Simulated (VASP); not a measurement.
# MgCr (P-6m2) in VASP: single point with PBE

Aim: the single point of MgCr with PBE.

Program: VASP 6.6.1. These are calculated values, not measurements. Logs are shortened: lines on timing, memory, paths and dates and some standing lists are left out, and cuts for length are marked.

### 1 The cell of the first run

It takes space group P-6m2 (No. 187, hexagonal). The conventional cell has a = 3.229 Å, b = 3.229 Å, c = 4.720 Å, α = 90.00°, β = 90.00°, γ = 120.00°. Mg (site symmetry -6m2) is surrounded by 6 Cr at 3.01 Å and 6 Mg at 3.23 Å. Cr (site symmetry -6m2) is surrounded by 6 Mg at 3.01 Å and 6 Cr at 3.23 Å.

The cell comes from a database or a generator and needn't be the stable form of this composition.

### 2 Single point, PBE, collinear spin, typed start (Zn replaced by Cr, lengths x 1.039, strained and moved within the space group)

Contents of INCAR:

```
ALGO = Normal
EDIFF = 1E-7
ENCUT = 520
GGA = PE
ISIF = 2
ISMEAR = 0
ISPIN = 2
LASPH = T
LCHARG = F
LMAXMIX = 4
LORBIT = 11
LREAL = F
LWAVE = F
MAGMOM = 0 4.11
NBANDS = 18
NELM = 150
PREC = Accurate
SIGMA = 0.1
```

Contents of KPOINTS:

```
k-points
0
Gamma
  15 15 10
```

Contents of POSCAR:

```
MgCr
1.0
    3.2294391248      0.0000000000      0.0000000000
   -1.6147195624      2.7967763220      0.0000000000
    0.0000000000      0.0000000000      4.7202127479
Mg Cr
1 1
Direct
    0.0000000000      0.0000000000      0.5000000000
    0.6666666700      0.3333333300      0.0000000000
```

Potentials or basis: VASP PAW PBE potentials, release 64 (Mg, Cr_pv).

On the command line:

```console
> cat potpaw_PBE.64/Mg/POTCAR potpaw_PBE.64/Cr_pv/POTCAR > POTCAR
> mpirun -np 1 vasp_std > vasp.out
```

OUTCAR:

```text
EDIFF = 1E-7
   ENCUT = 520
   GGA = PE
   ISIF = 2
   ISMEAR = 0
   ISPIN = 2
   LASPH = T
   LORBIT = 11
   LREAL = F
   NELM = 150
   PREC = Accurate

 ion  position               nearest neighbor table
   1  0.000  0.000  0.500-   2 3.01   2 3.01   2 3.01   2 3.01   2 3.01   2 3.01
   2  0.667  0.333  0.000-   1 3.01   1 3.01   1 3.01   1 3.01   1 3.01   1 3.01

  LATTYP: Found a hexagonal cell.
 ALAT       =     3.2294391248
 C/A-ratio  =     1.4616199797

  Lattice vectors:

 A1 = (   3.2294391248,   0.0000000000,   0.0000000000)
 A2 = (  -1.6147195624,   2.7967763220,   0.0000000000)
 A3 = (   0.0000000000,   0.0000000000,   4.7202127479)

Analysis of symmetry for initial positions (statically):
=====================================================================
 Subroutine PRICEL returns:
 Original cell was already a primitive cell.

 Routine SETGRP: Setting up the symmetry group for a
 hexagonal supercell.

 Subroutine GETGRP returns: Found 12 space group operations
 (whereof 12 operations were pure point group operations)
 out of a pool of 24 trial point group operations.

The static configuration has the point symmetry D_3h.

Analysis of symmetry for dynamics (positions and initial velocities):
=====================================================================
 Subroutine PRICEL returns:
 Original cell was already a primitive cell.

 Routine SETGRP: Setting up the symmetry group for a
 hexagonal supercell.

 Subroutine GETGRP returns: Found 12 space group operations
 (whereof 12 operations were pure point group operations)
 out of a pool of 24 trial point group operations.

The dynamic configuration has the point symmetry D_3h.

Analysis of structural, dynamic, and magnetic symmetry:
=====================================================================
 Subroutine PRICEL returns:
 Original cell was already a primitive cell.

 Routine SETGRP: Setting up the symmetry group for a
 hexagonal supercell.

 Subroutine GETGRP returns: Found 12 space group operations
 (whereof 12 operations were pure point group operations)
 out of a pool of 24 trial point group operations.

The overall configuration has the point symmetry D_3h.

 Subroutine INISYM returns: Found 12 space group operations
 (whereof 12 operations are pure point group operations),
 and found     1 'primitive' translations
[... 107 lines left out ...]
   NUPDOWN=      -1.0000    fix difference up-down
   EMIN   =  10.00;   EMAX   =-10.00  energy-range for DOS
   EFERMI =   0.00;   METHOD = LEGACY
   ISMEAR =     0;   SIGMA  =   0.10  broadening in eV -4-tet -1-fermi 0-gaus
   EFERMI_NEDOS =   21; number of points for ismear=-14 and -15
   IALGO  =     38    algorithm
   IMIX   =      4    mixing-type and parameters
     AMIX     =   0.40;   BMIX     =  1.00
     AMIX_MAG =   1.60;   BMIX_MAG =  1.00
  volume/ion in A,a.u.               =      21.32       143.85
  Fermi-wavevector in a.u.,A,eV,Ry     =   1.129454  2.134359 17.356507  1.275667
  Thomas-Fermi vector in A             =   2.266148
   LORBIT       =     11    0 simple, 1 ext, 2 COOP (PROOUT), +10 PAW based schemes
   GGA     = PE    functional components
   LHFCALC =     F    Hartree Fock is set to
   AEXX    =    0.0000 exact exchange contribution
   IVDW    =     0    specifies the selected vdW correction
   LEPSILON=     F    determine dielectric tensor
   LRPA    =     F    only Hartree local field effects (RPA)
 spin polarized calculation
 Gauss-broadening in eV      SIGMA  =   0.10
  energy-cutoff  :      520.00
  volume of cell :       42.63
 maximum number of plane-waves:      1176
   NGX = 13   NGY = 13   NGZ = 17

 number of electron      14.0000014 magnetization       4.2120748

 Free energy of the ion-electron system (eV)
  ---------------------------------------------------
  ext. energy  EPLUGINS =         0.00000000
  ---------------------------------------------------
  free energy    TOTEN  =        -9.60507682 eV

  energy without entropy =       -9.59832384  energy(sigma->0) =       -9.60170033

 E-fermi :   3.8686     XC(G=0):  -9.4746

 val. band max:        3.8664646715   @ k =   0.4000   0.0667   0.5000
 cond. band min:       3.8730835420   @ k =   0.4667   0.0000   0.4000
 fundamental gap:      0.0066188706
 Fermi energy:         3.8686073549

 spin component 1

 k-point     1 :       0.0000    0.0000    0.0000
  band No.  band energies     occupation
      1     -40.1414      1.00000
      2     -40.0706      1.00000
      3     -40.0706      1.00000
      4      -2.9473      1.00000
      5       1.3378      1.00000
      6       2.6586      1.00000
[... 493 lines left out ...]
     17      13.3973      0.00000
     18      14.3294      0.00000

 [... further k-points ...]

 spin component 2

 k-point     1 :       0.0000    0.0000    0.0000
  band No.  band energies     occupation
      1     -36.4439      1.00000
      2     -36.3689      1.00000
      3     -36.3689      1.00000
      4      -2.3779      1.00000
      5       3.3568      1.00000
      6       4.0077      0.02459
[... 493 lines left out ...]
     17      15.1840      0.00000
     18      15.3846      0.00000

 [... further k-points ...]
[... 5 lines left out ...]
  --------------------------------------------------------------------------------------
  -------------------------------------------------------------------------------------
  Total       -1.2770300     -1.2770300     -0.4929137     -0.0000000      0.0000000     -0.0000000
  in kB      -47.9916059    -47.9916059    -18.5240114     -0.0000000      0.0000000     -0.0000000
  external PRESSURE =     -38.1690744 kB  Pullay stress =       0.0000000 kB

 VOLUME and BASIS-vectors are now :
 -----------------------------------------------------------------------------
  energy-cutoff  :      520.00
  volume of cell :       42.63
      direct lattice vectors                 reciprocal lattice vectors
     3.229439125  0.000000000  0.000000000     0.309651293  0.178777257  0.000000000
    -1.614719562  2.796776322  0.000000000     0.000000000  0.357554515  0.000000000
     0.000000000  0.000000000  4.720212748     0.000000000  0.000000000  0.211854858

 POSITION                                       TOTAL-FORCE (eV/Angst)
 -----------------------------------------------------------------------------------
      0.00000      0.00000      2.36011        -0.000000      0.000000      0.000000
      1.61472      0.93226      0.00000         0.000000      0.000000      0.000000
 -----------------------------------------------------------------------------------
    total drift:                               -0.000013      0.000007      0.000000

  FREE ENERGIE OF THE ION-ELECTRON SYSTEM (eV)
  ---------------------------------------------------
  free  energy   TOTEN  =        -9.6050768154 eV

  energy  without entropy=       -9.5983238424  energy(sigma->0) =       -9.60170033

 total charge

# of ion       s       p       d       tot
------------------------------------------
    1        0.216   0.129   0.015   0.359
    2        0.274   6.133   4.050  10.457
--------------------------------------------------
tot          0.490   6.262   4.065  10.817

 magnetization (x)

# of ion       s       p       d       tot
------------------------------------------
    1       -0.019   0.002   0.004  -0.013
    2        0.025   0.046   3.656   3.727
--------------------------------------------------
tot          0.006   0.048   3.660   3.715
```

Wall time 5.5 min (1 thread of AMD EPYC 7R43 (Zen 3), shared host); peak memory 0.28 GiB.

What came out:

* Free energy: -9.6051 eV
* Pressure: -3.8 GPa
* Band gap on the k mesh: none (metal or under the smearing width)
* Net moment: 4.21 μB per cell
* Site moments: Mg -0.01; Cr +3.73 μB
* Valence electrons inside the program's atomic spheres: Mg 0.36; Cr 10.46
